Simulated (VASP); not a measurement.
Write the native input for VASP 6.6.1 that does the following.

- Task: relaxation of the atoms
- Functional: r2SCAN
- Potentials or basis: VASP PAW PBE potentials, release 64 (In_d, Rh_pv)
- Cutoff: 520 eV
- k mesh: 10 × 10 × 10
- Occupations: fermi-dirac, width 0.1 eV
- Spin: no spin polarisation
- Dipole correction: no
- Further INCAR settings: ALGO = Normal; EDIFF = 1e-06; IBRION = 2; EDIFFG = -0.01; NSW = 50

Crystal: InRh.

```
In Rh
1.0
     3.18413    0.00000    0.00000
     0.00000    3.18413    0.00000
     0.00000    0.00000    3.18413
In Rh
1 1
Direct
  0.50000 0.50000 0.50000
  0.00000 0.00000 0.00000
```

These files were run (other wordings do the same):

POSCAR

```
InRh
1.0
    3.1841263700      0.0000000000      0.0000000000
    0.0000000000      3.1841263700      0.0000000000
    0.0000000000      0.0000000000      3.1841263700
In Rh
1 1
Direct
    0.5000000000      0.5000000000      0.5000000000
    0.0000000000      0.0000000000      0.0000000000
```

INCAR.step1

```
SYSTEM = InRh
  ALGO = Normal
  EDIFF = 1E-4
  ENCUT = 520
  GGA = PE
  ISMEAR = -1
  LASPH = .TRUE.
  LCHARG = .FALSE.
  LREAL = .FALSE.
  LWAVE = .TRUE.
  NELM = 80
  PREC = Accurate
  SIGMA = 0.1
```

INCAR.step2

```
SYSTEM = InRh
  ALGO = Normal
  EDIFF = 1E-6
  EDIFFG = -0.01
  ENCUT = 520
  IBRION = 2
  ISIF = 2
  ISMEAR = -1
  ISTART = 1
  LASPH = .TRUE.
  LCHARG = .FALSE.
  LMIXTAU = .TRUE.
  LREAL = .FALSE.
  LWAVE = .FALSE.
  METAGGA = R2SCAN
  NELM = 80
  NSW = 50
  PREC = Accurate
  SIGMA = 0.1
```

KPOINTS

```
k-points
0
G
  10 10 10
  0 0 0
```

Potentials or basis: VASP PAW PBE potentials, release 64 (In_d, Rh_pv).

Launch:

```sh
$ cat potpaw_PBE.64/In_d/POTCAR potpaw_PBE.64/Rh_pv/POTCAR > POTCAR
$ cp INCAR.step1 INCAR
$ mpirun -np 1 vasp_std > vasp.out
$ cp INCAR.step2 INCAR
$ mpirun -np 1 vasp_std > vasp.out
```

Results of the run:

| Item | Value |
| --- | --- |
| Pressure after relaxing | 4.4 GPa |
| Band gap on the k mesh | zero (bands 14 and 15 overlap by 2.31 eV) |

Caveat: the relaxation stopped at its first step, so nothing moved; the PAW data sets were made with another functional, which shifts forces and pressure a little; spin-orbit coupling is left out, which moves the levels of the heavy elements.

It took 50 s on 1 thread of AMD EPYC 9R45 96-Core Processor (Zen 5), with other jobs on the host, peak memory 0.14 GiB.
